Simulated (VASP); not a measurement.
# ScBC (P6_3/mmc) in VASP: a series of runs

Runs on ScBC. Level: r2SCAN. Tasks: single point, relaxation of cell and atoms.

Program: VASP 6.6.1. These are calculated values, not measurements. Logs are shortened: lines on timing, memory, paths and dates and some standing lists are left out, and cuts for length are marked.

## Step 1: The cell of the first run

It takes space group P6_3/mmc (No. 194, hexagonal). The conventional cell has a = 2.879 Å, b = 2.879 Å, c = 7.170 Å, α = 90.00°, β = 90.00°, γ = 120.00°. Sc (site symmetry -3m) has 6 B at 2.44 Å and 6 C at 2.44 Å and 6 Sc at 2.88 Å within 3.2 Å. Within 2.2 Å of B (site symmetry -6m2) lie 3 C at 1.66 Å. Within 2.2 Å of C (site symmetry -6m2) lie 3 B at 1.66 Å.

## Step 2: Single point, r2SCAN

POSCAR reads:

```
ScBC
1.0
    2.8792977685      0.0000000029      0.0000000000
   -1.4396488867      2.4935450112      0.0000000000
    0.0000000000      0.0000000000      7.1703889348
Sc B C
2 2 2
Direct
    0.0000000000      0.0000000000      0.0000000000
    0.0000000000      0.0000000000      0.5000000000
    0.6666666667      0.3333333333      0.2500000000
    0.3333333333      0.6666666667      0.7500000000
    0.6666666667      0.3333333333      0.7500000000
    0.3333333333      0.6666666667      0.2500000000
```

INCAR.step1 reads:

```
SYSTEM = ScBC
ALGO = Normal
EDIFF = 1E-4
ENCUT = 520
GGA = PE
ISMEAR = -1
LASPH = .True.
LCHARG = .False.
LREAL = .False.
LWAVE = .True.
NBANDS = 27
NELM = 100
PREC = Accurate
SIGMA = 0.15
```

INCAR.step2 reads:

```
SYSTEM = ScBC
ALGO = Normal
EDIFF = 1E-6
ENCUT = 520
ISIF = 2
ISMEAR = -1
ISTART = 1
LASPH = .True.
LCHARG = .False.
LMIXTAU = .True.
LREAL = .False.
LWAVE = .False.
METAGGA = R2SCAN
NBANDS = 27
NELM = 100
PREC = Accurate
SIGMA = 0.15
```

KPOINTS reads:

```
k-points
0
Gamma
  9 9 3
  0 0 0
```

Potentials or basis: VASP PAW PBE potentials, release 64 (Sc_sv, B, C).

Launch:

```sh
$ cat potpaw_PBE.64/Sc_sv/POTCAR potpaw_PBE.64/B/POTCAR potpaw_PBE.64/C/POTCAR > POTCAR
$ cp INCAR.step1 INCAR
$ mpirun -np 1 vasp_std > vasp.out
$ cp INCAR.step2 INCAR
$ mpirun -np 1 vasp_std > vasp.out
```

OUTCAR:

```text
SYSTEM = ScBC
   EDIFF = 1E-6
   ENCUT = 520
   ISIF = 2
   ISMEAR = -1
   ISTART = 1
   LASPH = .True.
   LREAL = .False.
   METAGGA = R2SCAN
   NELM = 100
   PREC = Accurate

 ion  position               nearest neighbor table
   1  0.000  0.000  0.000-   3 2.44   4 2.44   5 2.44   6 2.44   3 2.44   5 2.44   4 2.44   6 2.44
                             3 2.44   5 2.44   4 2.44   6 2.44
   2  0.000  0.000  0.500-   3 2.44   4 2.44   5 2.44   6 2.44   3 2.44   5 2.44   4 2.44   6 2.44
                             3 2.44   5 2.44   4 2.44   6 2.44
   3  0.667  0.333  0.250-   6 1.66   6 1.66   6 1.66   1 2.44   2 2.44   1 2.44   2 2.44   1 2.44
                             2 2.44
   4  0.333  0.667  0.750-   5 1.66   5 1.66   5 1.66   1 2.44   2 2.44   2 2.44   1 2.44   2 2.44
                             1 2.44
   5  0.667  0.333  0.750-   4 1.66   4 1.66   4 1.66   1 2.44   2 2.44   1 2.44   2 2.44   1 2.44
                             2 2.44
   6  0.333  0.667  0.250-   3 1.66   3 1.66   3 1.66   1 2.44   2 2.44   2 2.44   1 2.44   2 2.44
                             1 2.44

  LATTYP: Found a hexagonal cell.
 ALAT       =     2.8792977685
 C/A-ratio  =     2.4903255972

  Lattice vectors:

 A1 = (   2.8792977685,   0.0000000029,   0.0000000000)
 A2 = (  -1.4396488867,   2.4935450112,   0.0000000000)
 A3 = (   0.0000000000,   0.0000000000,   7.1703889348)

Analysis of symmetry for initial positions (statically):
=====================================================================
 Subroutine PRICEL returns:
 Original cell was already a primitive cell.

 Routine SETGRP: Setting up the symmetry group for a
 hexagonal supercell.

 Subroutine GETGRP returns: Found 24 space group operations
 (whereof 12 operations were pure point group operations)
 out of a pool of 24 trial point group operations.

The static configuration has the point symmetry D_3d.
 The point group associated with its full space group is D_6h.

Analysis of symmetry for dynamics (positions and initial velocities):
=====================================================================
 Subroutine PRICEL returns:
 Original cell was already a primitive cell.

 Routine SETGRP: Setting up the symmetry group for a
 hexagonal supercell.

 Subroutine GETGRP returns: Found 24 space group operations
 (whereof 12 operations were pure point group operations)
 out of a pool of 24 trial point group operations.

The dynamic configuration has the point symmetry D_3d.
 The point group associated with its full space group is D_6h.

 Subroutine INISYM returns: Found 24 space group operations
[... 108 lines left out ...]
   IBRION =     -1    ionic relax: 0-MD 1-quasi-New 2-CG
   NFREE  =      0    steps in history (QN), initial steepest desc. (CG)
   ISIF   =      2    stress and relaxation
   ISYM   =      2    0-nonsym 1-usesym 2-fastsym
   POTIM  = 0.5000    time-step for ionic-motion
   TEBEG  =    0.0;   TEEND  =   0.0 temperature during run
   PSTRESS=    0.0 pullay stress
   NELECT =      36.0000    total number of electrons
   NUPDOWN=      -1.0000    fix difference up-down
   EMIN   =  10.00;   EMAX   =-10.00  energy-range for DOS
   EFERMI =   0.00;   METHOD = LEGACY
   ISMEAR =    -1;   SIGMA  =   0.15  broadening in eV -4-tet -1-fermi 0-gaus
   EFERMI_NEDOS =   21; number of points for ismear=-14 and -15
   IALGO  =     38    algorithm
   IMIX   =      4    mixing-type and parameters
     AMIX     =   0.40;   BMIX     =  1.00
     AMIX_MAG =   1.60;   BMIX_MAG =  1.00
  volume/ion in A,a.u.               =       8.58        57.90
  Fermi-wavevector in a.u.,A,eV,Ry     =   1.453093  2.745948 28.728431  2.111480
  Thomas-Fermi vector in A             =   2.570400
   LORBIT       =      0    0 simple, 1 ext, 2 COOP (PROOUT), +10 PAW based schemes
   METAGGA = R2SCAN    functional components
   LHFCALC =     F    Hartree Fock is set to
   AEXX    =    0.0000 exact exchange contribution
   IVDW    =     0    specifies the selected vdW correction
   LEPSILON=     F    determine dielectric tensor
   LRPA    =     F    only Hartree local field effects (RPA)
 non-spin polarized calculation
  energy-cutoff  :      520.00
  volume of cell :       51.48
 maximum number of plane-waves:      1419
 NGX is ok and might be reduce to    24
   NGX = 11   NGY = 11   NGZ = 27

 number of electron      36.0000001 magnetization

 Free energy of the ion-electron system (eV)
  ---------------------------------------------------
  ext. energy  EPLUGINS =         0.00000000
  ---------------------------------------------------
  free energy    TOTEN  =       -61.16053243 eV

  energy without entropy =      -61.09944009  energy(sigma->0) =      -61.12998626

 E-fermi :   9.3519     XC(G=0): -13.6371

 val. band max:        9.3329050233   @ k =   0.1111   0.0000   0.3333
 cond. band min:       9.3853732324   @ k =   0.3333   0.1111   0.0000
 fundamental gap:      0.0524682091
 Fermi energy:         9.3519181187

 k-point     1 :       0.0000    0.0000    0.0000
  band No.  band energies     occupation
      1     -41.9347      2.00000
      2     -41.9222      2.00000
      3     -20.1764      2.00000
      4     -19.8798      2.00000
      5     -19.1032      2.00000
      6     -19.1032      2.00000
[... 709 lines left out ...]
     26      15.2619      0.00000
     27      16.3218      0.00000

------------------------ aborting loop because EDIFF is reached ----------------------------------------

  FORCE on cell =-STRESS in cart. coord.  units (eV):
  Direction    XX          YY          ZZ          XY          YZ          ZX
  --------------------------------------------------------------------------------------
  -------------------------------------------------------------------------------------
  Total        3.6655905      3.6655905      3.8562072      0.0000000      0.0000000      0.0000000
  in kB      114.0796081    114.0796081    120.0119336      0.0000000      0.0000000      0.0000000
  external PRESSURE =     116.0570499 kB  Pullay stress =       0.0000000 kB

 VOLUME and BASIS-vectors are now :
 -----------------------------------------------------------------------------
  energy-cutoff  :      520.00
  volume of cell :       51.48
      direct lattice vectors                 reciprocal lattice vectors
     2.879297768  0.000000003  0.000000000     0.347306906  0.200517736  0.000000000
    -1.439648887  2.493545011  0.000000000    -0.000000000  0.401035472  0.000000000
     0.000000000  0.000000000  7.170388935     0.000000000  0.000000000  0.139462449

 POSITION                                       TOTAL-FORCE (eV/Angst)
 -----------------------------------------------------------------------------------
      0.00000      0.00000      0.00000         0.000000     -0.000000      0.000000
      0.00000      0.00000      3.58519        -0.000000     -0.000000      0.000000
      1.43965      0.83118      1.79260        -0.000000     -0.000000      0.000000
     -0.00000      1.66236      5.37779         0.000000     -0.000000     -0.000000
      1.43965      0.83118      5.37779         0.000000     -0.000000     -0.000000
     -0.00000      1.66236      1.79260        -0.000000      0.000000      0.000000
 -----------------------------------------------------------------------------------
    total drift:                               -0.000000      0.000000      0.000000

  FREE ENERGIE OF THE ION-ELECTRON SYSTEM (eV)
  ---------------------------------------------------
  free  energy   TOTEN  =       -61.1605324258 eV

  energy  without entropy=      -61.0994400931  energy(sigma->0) =      -61.12998626
```

Wall time 3.7 min (1 thread of Oxide Virtual Turin-like, shared host); peak memory 0.17 GiB.

Results:

- Free energy: -61.1605 eV
- Pressure: 11.6 GPa
- Band gap on the k mesh: zero (bands 18 and 19 overlap by 1.13 eV)

Stress tensor (GPa, compression positive):
```
11.41  0.00  0.00
 0.00 11.41  0.00
 0.00  0.00 12.00
```

Caveat: the cell stands under pressure; the PAW data sets were made with another functional, which shifts forces and pressure a little.

## Step 3: Single point, r2SCAN

This run uses another cell than the first one, of 8.94 Å³/atom.

POSCAR: that of step 2 with these lines changed.

```diff
@@ -2,5 +2,5 @@
 1.0
-    2.8792977685      0.0000000029      0.0000000000
-   -1.4396488867      2.4935450112      0.0000000000
-    0.0000000000      0.0000000000      7.1703889348
+    2.9104077884      0.0000000029      0.0000000000
+   -1.4552038967      2.5204870787      0.0000000000
+    0.0000000000      0.0000000000      7.3093840542
 Sc B C
```

INCAR.step1 reads:

```
PREC     = Accurate       # precision mode
ENCUT    = 520            # plane-wave cutoff, eV
ISMEAR   = -1             # smearing method
SIGMA    = 0.15           # smearing width, eV
LREAL    = F              # projectors in reciprocal space
LASPH    = T              # aspherical terms in the spheres
NELM     = 80             # most SCF steps
NBANDS   = 27             # bands
GGA      = PE             # functional
ALGO     = Normal         # electronic algorithm
EDIFF    = 1E-4           # SCF threshold, eV
LWAVE    = T              # write WAVECAR
LCHARG   = F              # write CHGCAR
```

INCAR.step2 reads:

```
PREC     = Accurate       # precision mode
ENCUT    = 520            # plane-wave cutoff, eV
EDIFF    = 1E-6           # SCF threshold, eV
ISMEAR   = -1             # smearing method
SIGMA    = 0.15           # smearing width, eV
LREAL    = F              # projectors in reciprocal space
LASPH    = T              # aspherical terms in the spheres
NELM     = 80             # most SCF steps
ALGO     = Normal         # electronic algorithm
ISIF     = 2              # what is computed and relaxed
LWAVE    = F              # write WAVECAR
LCHARG   = F              # write CHGCAR
METAGGA  = R2SCAN         # meta-GGA
LMIXTAU  = T            
NBANDS   = 27             # bands
ISTART   = 1
```

KPOINTS reads:

```
Automatic mesh
0
Gamma
  9 9 3
```

Potentials or basis: VASP PAW PBE potentials, release 64 (Sc_sv, B, C).

Launch:

```sh
$ cat potpaw_PBE.64/Sc_sv/POTCAR potpaw_PBE.64/B/POTCAR potpaw_PBE.64/C/POTCAR > POTCAR
$ cp INCAR.step1 INCAR
$ mpirun -np 1 vasp_std > vasp.out
$ cp INCAR.step2 INCAR
$ mpirun -np 1 vasp_std > vasp.out
```

Wall time 3.5 min (1 thread of Oxide Virtual Turin-like, shared host); peak memory 0.16 GiB.

It converged, with:

```yaml
Free_energy: -61.2479 eV
Pressure: 1.4 GPa
Band_gap_on_the_k_mesh: zero (bands 18 and 19 overlap by 1.10 eV)
```

Stress tensor (GPa, compression positive):
```
1.21 0.00 0.00
0.00 1.21 0.00
0.00 0.00 1.71
```

Levels at points of the mesh, in eV from the Fermi level:
| k point | band 14 | band 15 | band 16 | band 17 | band 18 | band 19 | band 20 | band 21 | band 22 | band 23 |
| --- | --- | --- | --- | --- | --- | --- | --- | --- | --- | --- |
| (0.00, 0.00, 0.00) | -3.81 | -3.25 | -3.25 | -2.43 | 0.47 | 1.39 | 1.39 | 1.59 | 1.59 | 3.04 |

Caveat: the PAW data sets were made with another functional, which shifts forces and pressure a little.

## Step 4: Relaxation of cell and atoms, r2SCAN

This run uses another cell than the first one, of 8.98 Å³/atom.

POSCAR: that of step 3 with these lines changed.

```diff
@@ -2,5 +2,5 @@
 1.0
-    2.9104077884      0.0000000029      0.0000000000
-   -1.4552038967      2.5204870787      0.0000000000
-    0.0000000000      0.0000000000      7.3093840542
+    2.9161490700      0.0000000000      0.0000000000
+   -1.4580745400      2.5254591800      0.0000000000
+    0.0000000000      0.0000000000      7.3161141400
 Sc B C
```

INCAR.step1 reads:

```
PREC = Accurate
ENCUT = 600
ISMEAR = -1
SIGMA = 0.15
LREAL = F
LASPH = T
NELM = 100
GGA = PE
ALGO = Normal
EDIFF = 1E-4
LWAVE = T
LCHARG = F
```

INCAR.step2 reads:

```
PREC = Accurate
ENCUT = 600
EDIFF = 1E-7
ISMEAR = -1
SIGMA = 0.15
LREAL = F
LASPH = T
NELM = 100
ALGO = Normal
ISIF = 3
LWAVE = F
LCHARG = F
METAGGA = R2SCAN
LMIXTAU = T
IBRION = 2
NSW = 80
EDIFFG = -0.01
ISTART = 1
```

KPOINTS is that of step 3.

Potentials or basis: VASP PAW PBE potentials, release 64 (Sc_sv, B, C).

Launch:

```sh
$ cat potpaw_PBE.64/Sc_sv/POTCAR potpaw_PBE.64/B/POTCAR potpaw_PBE.64/C/POTCAR > POTCAR
$ cp INCAR.step1 INCAR
$ mpirun -np 1 vasp_std > vasp.out
$ cp INCAR.step2 INCAR
$ mpirun -np 1 vasp_std > vasp.out
```

OUTCAR:

```text
PREC = Accurate
   ENCUT = 600
   EDIFF = 1E-7
   ISMEAR = -1
   LREAL = F
   LASPH = T
   NELM = 100
   ISIF = 3
   METAGGA = R2SCAN
   IBRION = 2
   NSW = 80
   EDIFFG = -0.01
   ISTART = 1

 ion  position               nearest neighbor table
   1  0.000  0.000  0.000-   3 2.49   5 2.49   4 2.49   6 2.49   5 2.49   6 2.49   3 2.49   4 2.49
                             3 2.49   5 2.49   4 2.49   6 2.49
   2  0.000  0.000  0.500-   3 2.49   5 2.49   4 2.49   6 2.49   5 2.49   6 2.49   3 2.49   4 2.49
                             3 2.49   5 2.49   4 2.49   6 2.49
   3  0.667  0.333  0.250-   6 1.68   6 1.68   6 1.68   1 2.49   2 2.49   1 2.49   2 2.49   1 2.49
                             2 2.49
   4  0.333  0.667  0.750-   5 1.68   5 1.68   5 1.68   2 2.49   1 2.49   1 2.49   2 2.49   2 2.49
                             1 2.49
   5  0.667  0.333  0.750-   4 1.68   4 1.68   4 1.68   1 2.49   2 2.49   1 2.49   2 2.49   1 2.49
                             2 2.49
   6  0.333  0.667  0.250-   3 1.68   3 1.68   3 1.68   2 2.49   1 2.49   1 2.49   2 2.49   2 2.49
                             1 2.49

  LATTYP: Found a hexagonal cell.
 ALAT       =     2.9161490700
 C/A-ratio  =     2.5088272116

  Lattice vectors:

 A1 = (   2.9161490700,   0.0000000000,   0.0000000000)
 A2 = (  -1.4580745400,   2.5254591800,   0.0000000000)
 A3 = (   0.0000000000,   0.0000000000,   7.3161141400)

Analysis of symmetry for initial positions (statically):
=====================================================================
[... 177 lines left out ...]
  ---------------------------------------------------
  ext. energy  EPLUGINS =         0.00000000
  ---------------------------------------------------
  free energy    TOTEN  =       -61.25469068 eV

  energy without entropy =      -61.18922893  energy(sigma->0) =      -61.22195980

------------------------ aborting loop because EDIFF is reached ----------------------------------------

  FORCE on cell =-STRESS in cart. coord.  units (eV):
  Direction    XX          YY          ZZ          XY          YZ          ZX
  --------------------------------------------------------------------------------------
  -------------------------------------------------------------------------------------
  Total       -0.0942558     -0.0942558      0.2897211      0.0000000     -0.0000000     -0.0000000
  in kB       -2.8027749     -2.8027749      8.6150964      0.0000000     -0.0000000     -0.0000000
  external PRESSURE =       1.0031822 kB  Pullay stress =       0.0000000 kB
[... 67 lines left out ...]
--------------------------------------- Ionic step        3  -------------------------------------------

 number of electron      35.9999997 magnetization

 Free energy of the ion-electron system (eV)
  ---------------------------------------------------
  ext. energy  EPLUGINS =         0.00000000
  ---------------------------------------------------
  free energy    TOTEN  =       -61.25527735 eV

  energy without entropy =      -61.18955537  energy(sigma->0) =      -61.22241636

 E-fermi :   8.8878     XC(G=0): -13.3796

 val. band max:        8.8266814769   @ k =   0.1111   0.1111   0.3333
 cond. band min:       8.9327044964   @ k =   0.3333   0.1111   0.0000
 fundamental gap:      0.1060230195
 Fermi energy:         8.8877833918

 k-point     1 :       0.0000    0.0000    0.0000
  band No.  band energies     occupation
      1     -42.5019      2.00000
      2     -42.4931      2.00000
      3     -20.6419      2.00000
      4     -20.4150      2.00000
      5     -19.7181      2.00000
      6     -19.7181      2.00000
[... 622 lines left out ...]
  FREE ENERGIE OF THE ION-ELECTRON SYSTEM (eV)
  ---------------------------------------------------
  free  energy   TOTEN  =       -61.2552773482 eV

  energy  without entropy=      -61.1895553724  energy(sigma->0) =      -61.22241636

 reached required accuracy - stopping structural energy minimisation
```

OUTCAR.step1:

```text
PREC = Accurate
   ENCUT = 600
   ISMEAR = -1
   LREAL = F
   LASPH = T
[... 841 lines left out ...]
      1.45807      0.84182      1.82903        -0.000000      0.000000      0.000000
     -0.00000      1.68364      5.48709         0.000000     -0.000000      0.000000
      1.45807      0.84182      5.48709        -0.000000     -0.000000      0.000000
     -0.00000      1.68364      1.82903         0.000000      0.000000     -0.000000
 -----------------------------------------------------------------------------------
    total drift:                               -0.000000      0.000000      0.000000

  FREE ENERGIE OF THE ION-ELECTRON SYSTEM (eV)
  ---------------------------------------------------
  free  energy   TOTEN  =       -47.9675064379 eV

  energy  without entropy=      -47.8983468877  energy(sigma->0) =      -47.93292666
```

OSZICAR.step1:

```text
N       E                     dE             d eps       ncg     rms          rms(c)
DAV:   1     0.493163892556E+03    0.49316E+03   -0.18304E+04  1056   0.199E+03
DAV:   2     0.733486036264E+01   -0.48583E+03   -0.48017E+03  1302   0.662E+02
DAV:   3    -0.503179596515E+02   -0.57653E+02   -0.56080E+02  1802   0.224E+02
DAV:   4    -0.532472868631E+02   -0.29293E+01   -0.28478E+01  1704   0.420E+01
DAV:   5    -0.533028051848E+02   -0.55518E-01   -0.55456E-01  1684   0.666E+00    0.188E+01
DAV:   6    -0.480291566882E+02    0.52736E+01   -0.26029E+01  1632   0.445E+01    0.765E+00
DAV:   7    -0.480039957228E+02    0.25161E-01   -0.83884E-01  1636   0.798E+00    0.437E+00
DAV:   8    -0.479790975870E+02    0.24898E-01   -0.25852E-01  1690   0.341E+00    0.645E-01
DAV:   9    -0.479700635046E+02    0.90341E-02   -0.23276E-02  1736   0.120E+00    0.342E-01
DAV:  10    -0.479675221977E+02    0.25413E-02   -0.18945E-02  1392   0.647E-01    0.661E-02
DAV:  11    -0.479675064379E+02    0.15760E-04   -0.65421E-04  1320   0.260E-01
   1 F= -.47967506E+02 E0= -.47932927E+02  d E =-.691596E-01
```

Run time: 11 min. Hardware: 1 thread of Oxide Virtual Turin-like, shared host; peak memory 0.18 GiB.

What came out:

* Free energy: -61.2553 eV
* Relaxed volume: 8.99 Å³/atom
* Relaxed cell: a = 2.913 Å, b = 2.913 Å, c = 7.340 Å, α = 90.00°, β = 90.00°, γ = 120.00°
* Space group after relaxing (to 0.1 Å): P6_3/mmc (No. 194)
* Energy gained by relaxing: 0.1 meV/atom
* Ionic steps: 3
* Pressure after relaxing: 0.0 GPa
* Band gap on the k mesh: zero (bands 18 and 19 overlap by 1.08 eV)

The path:
| step | energy change (eV) | largest force (eV/Å) | pressure (GPa) | volume (Å³) |
| --- | --- | --- | --- | --- |
| 1 | 0.0000 | 0.0000 | 0.10 | 53.88 |
| 2 | -0.0005 | 0.0000 | 0.04 | 53.92 |
| 3 | -0.0006 | 0.0000 | 0.01 | 53.94 |

Final structure:
```yaml
crystal:
  lattice:
    - [2.91308, 0.00000, 0.00000]
    - [-1.45654, 2.52280, 0.00000]
    - [0.00000, 0.00000, 7.33977]
  atoms:
    - { symbol: Sc, position: [0.00000, 0.00000, 0.00000] }
    - { symbol: Sc, position: [0.00000, 0.00000, 0.50000] }
    - { symbol: B, position: [0.66667, 0.33333, 0.25000] }
    - { symbol: B, position: [0.33333, 0.66667, 0.75000] }
    - { symbol: C, position: [0.66667, 0.33333, 0.75000] }
    - { symbol: C, position: [0.33333, 0.66667, 0.25000] }
```

Levels at points of the mesh, in eV from the Fermi level:
```csv
k point,band 15,band 16,band 17,band 18,band 19,band 20,band 21,band 22
"(0.00, 0.00, 0.00)",-3.22,-3.22,-2.43,0.44,1.42,1.42,1.59,1.59
```

Caveat: the PAW data sets were made with another functional, which shifts forces and pressure a little.

(Part 1 of 2 ends here.)

The gap in the log of VASP goes by the Fermi energy; the results here count the filled bands.